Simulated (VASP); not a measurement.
# Ga12BO18 (a cell with a defect) in VASP: single point with HSE06

Aim: the single point of Ga12BO18 (a cell with a defect) with HSE06.

All numbers are computed with VASP 6.6.1; they aren't measurements. Logs are shortened: lines on timing, memory, paths and dates and some standing lists are left out, and cuts for length are marked.

## 1. The cell of the first run

The cell holds a defect, 31 atoms: a = 9.250 Å, b = 5.877 Å, c = 6.416 Å, α = 103.29°, β = 103.90°, γ = 90.00°.

## 2. Single point, HSE06

Contents of POSCAR:

```
Ga12BO18
1.0
    0.0000000000      9.2496621800      0.0000000000
   -1.3977182400      0.0000000000      5.7085775500
    6.2279771500     -1.5416103600      0.0067278600
Ga O B
12 18 1
Direct
    0.1343218300      0.6704536400      0.6817990300
    0.2325081300      0.3212911800      0.3255938900
    0.2769238900      0.1641097900      0.8026332600
    0.0254888700      0.7592819700      0.1548925900
    0.4644874900      0.6713751900      0.6918304400
    0.5412414600      0.3088808400      0.2945690400
    0.6232038900      0.2010460700      0.8140966100
    0.3681519000      0.7883951600      0.1832765700
    0.7716115500      0.6863337600      0.6711421900
    0.8704734800      0.3318835000      0.3107230400
    0.9671494400      0.2538401300      0.8448737300
    0.6990095200      0.8066220200      0.1774587400
    0.1711652900      0.7408934000      0.0054139100
    0.1588415400      0.2438885900      1.0158066000
    0.2649675800      0.4073877300      0.6439102000
    0.0494769200      0.5347200600      0.3301006300
    0.0260026600      0.0582957700      0.3581087500
    0.3010277300      0.8540684500      0.6650175500
    0.5054518100      0.7325140200      0.0122942400
    0.4780377600      0.2441163200      0.9731140200
    0.6091220400      0.4305701900      0.6465669100
    0.3939228000      0.5532772500      0.3427590500
    0.3870529800      0.1002945300      0.3303248600
    0.6118182300      0.8894302100      0.6670196800
    0.8328212600      0.7511202200     -0.0064103900
    0.8212994900      0.2637802800      0.9916941200
    0.9430753900      0.4756234700      0.6607738300
    0.7233336400      0.5747346400      0.3422152300
    0.7104655200      0.1233029300      0.3065263800
    0.8954120300      0.9583776600      0.6137477700
    1.0265732300      0.9962556400      0.5593696300
```

Contents of INCAR.step1:

```
ALGO = Normal
EDIFF = 1E-5
ENCUT = 520
GGA = PE
GGA_COMPAT = F
ISIF = 2
ISMEAR = -1
LASPH = T
LREAL = Auto
LWAVE = T
NBANDS = 154
NELECT = 266.0
NELM = 120
PREC = Accurate
SIGMA = 0.01
```

Contents of INCAR.step2:

```
ALGO = Normal
EDIFF = 1E-6
ENCUT = 520
GGA = PE
GGA_COMPAT = F
HFSCREEN = 0.2079
ISIF = 2
ISMEAR = -1
ISTART = 1
LASPH = T
LCHARG = T
LELF = T
LHFCALC = T
LREAL = Auto
LVHAR = T
LWAVE = F
NBANDS = 154
NELECT = 266.0
NELM = 120
PREC = Accurate
PRECFOCK = Fast
SIGMA = 0.01
```

Contents of KPOINTS:

```
Automatic mesh
0
Gamma
  1 1 1
  0.25 0.25 0.25
```

Potentials or basis: VASP PAW PBE potentials, release 64 (Ga_d, O, B).

Launch:

```console
> cat potpaw_PBE.64/Ga_d/POTCAR potpaw_PBE.64/O/POTCAR potpaw_PBE.64/B/POTCAR > POTCAR
> cp INCAR.step1 INCAR
> mpirun -np 1 vasp_std > vasp.out
> cp INCAR.step2 INCAR
> mpirun -np 1 vasp_std > vasp.out
```

OUTCAR:

```text
EDIFF = 1E-6
   ENCUT = 520
   GGA = PE
   HFSCREEN = 0.2079
   ISIF = 2
   ISMEAR = -1
   ISTART = 1
   LASPH = T
   LHFCALC = T
   LREAL = Auto
   NELECT = 266.0
   NELM = 120
   PREC = Accurate
   PRECFOCK = Fast

 ion  position               nearest neighbor table
   1  0.134  0.670  0.682-  18 1.92  13 1.97  15 1.97  27 2.07  16 2.16  31 2.36
   2  0.233  0.321  0.326-  14 1.89  23 1.93  15 1.94  22 1.99  16 2.11   6 2.91
   3  0.277  0.164  0.803-  18 1.87  20 1.91  14 1.93  15 1.93  31 2.52
   4  0.025  0.759  0.155-  13 1.82  25 1.83  16 1.90  17 1.93
   5  0.464  0.671  0.692-  18 1.85  24 1.93  19 1.95  21 1.97  22 2.12  15 2.33   9 2.88
   6  0.541  0.309  0.295-  29 1.90  20 1.95  23 1.97  22 2.00  21 2.14  28 2.21   2 2.91
   7  0.623  0.201  0.814-  24 1.85  20 1.86  21 1.90  26 1.90
   8  0.368  0.788  0.183-  23 1.85  19 1.85  22 1.88  13 1.89
   9  0.772  0.686  0.671-  24 1.90  25 1.95  28 2.00  27 2.02  21 2.08  30 2.12   5 2.88
  10  0.870  0.332  0.311-  29 1.91  26 1.93  28 1.98  16 2.00  27 2.15  17 2.18
  11  0.967  0.254  0.845-  26 1.82  14 1.86  27 1.93  30 2.00  31 2.27
  12  0.699  0.807  0.177-  19 1.84  29 1.85  25 1.89  28 1.89
  13  0.171  0.741  0.005-   4 1.82   8 1.89   1 1.97
  14  0.159  0.244  0.016-  11 1.86   2 1.89   3 1.93
  15  0.265  0.407  0.644-   3 1.93   2 1.94   1 1.97   5 2.33
  16  0.049  0.535  0.330-   4 1.90  10 2.00   2 2.11   1 2.16
  17  0.026  0.058  0.358-  31 1.42   4 1.93  10 2.18
  18  0.301  0.854  0.665-   5 1.85   3 1.87   1 1.92
  19  0.505  0.733  0.012-  12 1.84   8 1.85   5 1.95
  20  0.478  0.244  0.973-   7 1.86   3 1.91   6 1.95
  21  0.609  0.431  0.647-   7 1.90   5 1.97   9 2.08   6 2.14
  22  0.394  0.553  0.343-   8 1.88   2 1.99   6 2.00   5 2.12
  23  0.387  0.100  0.330-   8 1.85   2 1.93   6 1.97
  24  0.612  0.889  0.667-   7 1.85   9 1.90   5 1.93
  25  0.833  0.751  0.994-   4 1.83  12 1.89   9 1.95
  26  0.821  0.264  0.992-  11 1.82   7 1.90  10 1.93
  27  0.943  0.476  0.661-  11 1.93   9 2.02   1 2.07  10 2.15
  28  0.723  0.575  0.342-  12 1.89  10 1.98   9 2.00   6 2.21
  29  0.710  0.123  0.307-  12 1.85   6 1.90  10 1.91
  30  0.895  0.958  0.614-  31 1.37  11 2.00   9 2.12
  31  0.027  0.996  0.559-  30 1.37  17 1.42  11 2.27   1 2.36   3 2.52

  LATTYP: Found a triclinic cell.
 ALAT       =     5.8771994966
 B/A-ratio  =     1.6412011407
 C/A-ratio  =     2.7541529852
 COS(alpha) =     0.0064926560
 COS(beta)  =     0.5439765005
 COS(gamma) =     0.7621873503

  Lattice vectors:

 A1 = (   1.3977182400,   0.0000000000,  -5.7085775500)
 A2 = (   7.6256953900,  -1.5416103600,  -5.7018496900)
 A3 = (  -9.6605178200,  -6.1664414600, -11.4306108200)

Analysis of symmetry for initial positions (statically):
=====================================================================
 Subroutine PRICEL returns:
 Original cell was already a primitive cell.

 Routine SETGRP: Setting up the symmetry group for a
 triclinic supercell.

 Subroutine GETGRP returns: Found  1 space group operations
 (whereof  1 operations were pure point group operations)
 out of a pool of  2 trial point group operations.

The static configuration has the point symmetry C_1 .

Analysis of symmetry for dynamics (positions and initial velocities):
=====================================================================
 Subroutine PRICEL returns:
 Original cell was already a primitive cell.

 Routine SETGRP: Setting up the symmetry group for a
 triclinic supercell.

 Subroutine GETGRP returns: Found  1 space group operations
 (whereof  1 operations were pure point group operations)
 out of a pool of  2 trial point group operations.

The dynamic configuration has the point symmetry C_1 .

 Subroutine INISYM returns: Found  1 space group operations
 (whereof  1 operations are pure point group operations),
 and found     1 'primitive' translations

----------------------------------------------------------------------------------------

                                     Primitive cell

  volume of cell :     328.9392

  direct lattice vectors                    reciprocal lattice vectors
     0.000000000  9.249662180  0.000000000     0.026753887  0.108112056  0.006550563
    -1.397718240  0.000000000  5.708577550    -0.000189185  0.000000000  0.175128666
     6.227977150 -1.541610360  0.006727860     0.160523321  0.000000000  0.039303377

  length of vectors
     9.249662180  5.877199497  6.415941641     0.111565663  0.175128768  0.165264914

  position of ions in fractional coordinates (direct lattice)
     0.134321830  0.670453640  0.681799030
     0.232508130  0.321291180  0.325593890
     0.276923890  0.164109790  0.802633260
     0.025488870  0.759281970  0.154892590
     0.464487490  0.671375190  0.691830440
     0.541241460  0.308880840  0.294569040
[... 23 lines left out ...]
     0.895412030  0.958377660  0.613747770
     0.026573230  0.996255640  0.559369630

  ion indices of the primitive-cell ions
   primitive index   ion index
                 1           1
                 2           2
                 3           3
                 4           4
                 5           5
                 6           6
[... 23 lines left out ...]
                30          30
                31          31

----------------------------------------------------------------------------------------

 KPOINTS: Automatic mesh

Automatic generation of k-mesh.
 Grid dimensions read from file:
 generate k-points for:    1    1    1

 Generating k-lattice:

  Cartesian coordinates                     Fractional coordinates (reciprocal lattice)
     0.026753887  0.108112056  0.006550563     1.000000000  0.000000000  0.000000000
    -0.000189185  0.000000000  0.175128666     0.000000000  1.000000000  0.000000000
     0.160523321  0.000000000  0.039303377     0.000000000 -0.000000000  1.000000000

  Length of vectors
     0.111565663  0.175128768  0.165264914

  Shift w.r.t. Gamma in fractional coordinates (k-lattice)
     0.250000000  0.250000000  0.250000000

 Subroutine IBZKPT returns following result:
 ===========================================

 Found      1 irreducible k-points:

 Following reciprocal coordinates:
            Coordinates               Weight
  0.250000  0.250000  0.250000      2.000000
   k-points           NKPTS =      1   k-points in BZ     NKDIM =      2   number of bands    NBANDS=    154
   number of dos      NEDOS =    301   number of ions     NIONS =     31
   total plane-waves  NPLWV = 161280
   dimension x,y,z NGX =    70 NGY =   48 NGZ =   48
   dimension x,y,z NGXF=   140 NGYF=   96 NGZF=   96
   ions per type =              12  18   1
   NGX,Y,Z   is equivalent  to a cutoff of  12.58, 13.58, 12.44 a.u.
   NGXF,Y,Z  is equivalent  to a cutoff of  25.16, 27.16, 24.87 a.u.
 SYSTEM =  unknown system
   PREC   = accura    normal or accurate (medium, high low for compatibility)
   ISTART =      1    job   : 0-new  1-cont  2-samecut
   ICHARG =      0    charge: 1-file 2-atom 10-const
   ISPIN  =      1    spin polarized calculation?
   LNONCOLLINEAR =      F non collinear calculations
   LSORBIT =      F    spin-orbit coupling
   LASPH  =      T    aspherical Exc in radial PAW
   ENCUT  =  520.0 eV  38.22 Ry    6.18 a.u.  17.20 10.93 11.93*2*pi/ulx,y,z
   NELM   =    120;   NELMIN=  2; NELMDL=  0     # of ELM steps
   EDIFF  = 0.1E-05   stopping-criterion for ELM
   LREAL  =      T    real-space projection
   EDIFFG = 0.1E-04   stopping-criterion for IOM
   NSW    =      0    number of steps for IOM
   IBRION =     -1    ionic relax: 0-MD 1-quasi-New 2-CG
   NFREE  =      0    steps in history (QN), initial steepest desc. (CG)
   ISIF   =      2    stress and relaxation
   ISYM   =      3    0-nonsym 1-usesym 2-fastsym
   POTIM  = 0.5000    time-step for ionic-motion
   TEBEG  =    0.0;   TEEND  =   0.0 temperature during run
   PSTRESS=    0.0 pullay stress
   NELECT =     266.0000    total number of electrons
   NUPDOWN=      -1.0000    fix difference up-down
   EMIN   =  10.00;   EMAX   =-10.00  energy-range for DOS
   EFERMI =   0.00;   METHOD = LEGACY
   ISMEAR =    -1;   SIGMA  =   0.01  broadening in eV -4-tet -1-fermi 0-gaus
   EFERMI_NEDOS =   21; number of points for ismear=-14 and -15
   IALGO  =     38    algorithm
   IMIX   =      1    mixing-type and parameters
     AMIX     =   0.40;   BMIX     =  1.00
     AMIX_MAG =   1.60;   BMIX_MAG =  1.00
  volume/ion in A,a.u.               =      10.61        71.61
  Fermi-wavevector in a.u.,A,eV,Ry     =   1.525212  2.882232 31.650840  2.326271
  Thomas-Fermi vector in A             =   2.633413
   LORBIT       =      0    0 simple, 1 ext, 2 COOP (PROOUT), +10 PAW based schemes
   GGA     = PE    functional components
   LHFCALC =     T    Hartree Fock is set to
   PRECFOCK=fast      Normal, Fast or Accurate (Low or Medium for compatibility)
   ENCUT4O =  -1.0   cutoff for four orbital integrals eV
   NKREDX  =     1    reduce k-point grid by
   NKREDY  =     1    reduce k-point grid by
   NKREDZ  =     1    reduce k-point grid by
   AEXX    =    0.2500 exact exchange contribution
   HFSCREEN=    0.2079 screening length (either q_TF or 0.3 A-1)
   HFSCREENC=   0.2079 screening length for correlation (either q_TF or 0.3 A-1)
   ENCUTFOCK=  -1.0 apply spherical cutoff to Coloumb kernel
   IVDW    =     0    specifies the selected vdW correction
   LEPSILON=     F    determine dielectric tensor
   LRPA    =     F    only Hartree local field effects (RPA)
 non-spin polarized calculation
  energy-cutoff  :      520.00
  volume of cell :      328.94
 maximum number of plane-waves:      8866
 NGX is ok and might be reduce to    70
  NGX = 40; NGY = 24; NGZ = 28

 number of electron     266.0000006 magnetization

 Free energy of the ion-electron system (eV)
  ---------------------------------------------------
  ext. energy  EPLUGINS =         0.00000000
  ---------------------------------------------------
  free energy    TOTEN  =      -235.49705579 eV

  energy without entropy =     -235.49705579  energy(sigma->0) =     -235.49705579

 E-fermi :   5.1329     XC(G=0):  -9.3775

 val. band max:        4.8220429905   @ k =   0.2500   0.2500   0.2500
 cond. band min:       7.4612051434   @ k =   0.2500   0.2500   0.2500
 fundamental gap:      2.6391621529
 Fermi energy:         5.1328854769

 k-point     1 :       0.2500    0.2500    0.2500
  band No.  band energies     occupation
      1     -18.4518      2.00000
      2     -17.5636      2.00000
      3     -17.4628      2.00000
      4     -17.2406      2.00000
      5     -17.0752      2.00000
      6     -16.8622      2.00000
[... 137 lines left out ...]
    144      11.4579      0.00000
    145      11.6529      0.00000
 [bands above 145 left out]

------------------------ aborting loop because EDIFF is reached ----------------------------------------

  FORCE on cell =-STRESS in cart. coord.  units (eV):
  Direction    XX          YY          ZZ          XY          YZ          ZX
  --------------------------------------------------------------------------------------
  -------------------------------------------------------------------------------------
  Total      -15.9314763    -11.4368618    -14.2957043      3.2424048     -3.9553144      3.6752806
  in kB      -77.5980777    -55.7059793    -69.6306575     15.7929106    -19.2653079     17.9013361
  external PRESSURE =     -67.6449048 kB  Pullay stress =       0.0000000 kB

 VOLUME and BASIS-vectors are now :
 -----------------------------------------------------------------------------
  energy-cutoff  :      520.00
  volume of cell :      328.94
      direct lattice vectors                 reciprocal lattice vectors
     0.000000000  9.249662180  0.000000000     0.026753887  0.108112056  0.006550563
    -1.397718240  0.000000000  5.708577550    -0.000189185  0.000000000  0.175128666
     6.227977150 -1.541610360  0.006727860     0.160523321  0.000000000  0.039303377

 POSITION                                       TOTAL-FORCE (eV/Angst)
 -----------------------------------------------------------------------------------
      3.30912      0.19136      3.83192         0.092428      0.274884     -0.091321
      1.57872      1.64868      1.83631         0.013241      0.235189      0.064114
      4.76940      1.32410      0.94223         0.014612      0.171358     -0.046607
     -0.09659     -0.00302      4.33546        -0.005570     -0.046880      0.041679
      3.37031      3.22982      3.83725        -0.066500      0.008721      0.185311
      1.40284      4.55219      1.76525         0.025192     -0.028956     -0.071363
[... 23 lines left out ...]
      2.48287      7.33610      5.47510         0.066632      0.261986      0.176442
      2.09126     -0.61654      5.69097        -0.142510     -0.220931     -0.028706
 -----------------------------------------------------------------------------------
    total drift:                                0.002697      0.009472     -0.011133

  FREE ENERGIE OF THE ION-ELECTRON SYSTEM (eV)
  ---------------------------------------------------
  free  energy   TOTEN  =      -235.4970557938 eV

  energy  without entropy=     -235.4970557938  energy(sigma->0) =     -235.49705579
```

Wall time 24 min (1 thread of AMD EPYC 7R43 (Zen 3), shared host); peak memory 0.55 GiB.

What came out:

```
Free energy   : -235.4971 eV
Largest force : 0.323 eV/Å
```

Forces on the atoms (eV/Å):
```
Ga   0.092  0.275 -0.091
Ga   0.013  0.235  0.064
Ga   0.015  0.171 -0.047
Ga  -0.006 -0.047  0.042
Ga  -0.067  0.009  0.185
Ga   0.025 -0.029 -0.071
Ga  -0.043 -0.007 -0.049
Ga   0.013  0.059  0.008
Ga  -0.089 -0.158  0.036
Ga  -0.085 -0.169  0.017
Ga   0.039 -0.153 -0.035
Ga  -0.019 -0.094 -0.005
O    0.110 -0.091  0.007
O   -0.110 -0.104  0.078
O   -0.092 -0.151 -0.080
O   -0.087 -0.017  0.069
O    0.012 -0.142 -0.208
O    0.292  0.008 -0.065
O    0.073  0.025  0.104
O   -0.010  0.090 -0.062
O    0.083 -0.098  0.047
O   -0.068 -0.024 -0.040
O   -0.297 -0.044 -0.034
O    0.303  0.020 -0.012
O    0.153  0.089 -0.008
O   -0.071  0.118  0.009
O    0.117  0.034 -0.041
O   -0.001  0.117  0.068
O   -0.222  0.037 -0.033
O    0.067  0.262  0.176
B   -0.143 -0.221 -0.029
```

Levels at points of the mesh, in eV from the Fermi level:
```csv
k point,band 129,band 130,band 131,band 132,band 133,band 134,band 135,band 136,band 137,band 138
"(0.25, 0.25, 0.25)",-3.27,-3.08,-3.05,-2.68,-0.31,2.33,3.38,4.09,4.56,4.98
```

Caveat: the k points lie up to 1.10 Å⁻¹ apart; the cell carries a net charge on a neutralising background, which shifts energy and pressure; the cell is charged against a uniform background, so pressure and absolute levels hang on convention; the PAW data sets were made with another functional, which shifts forces and pressure a little.
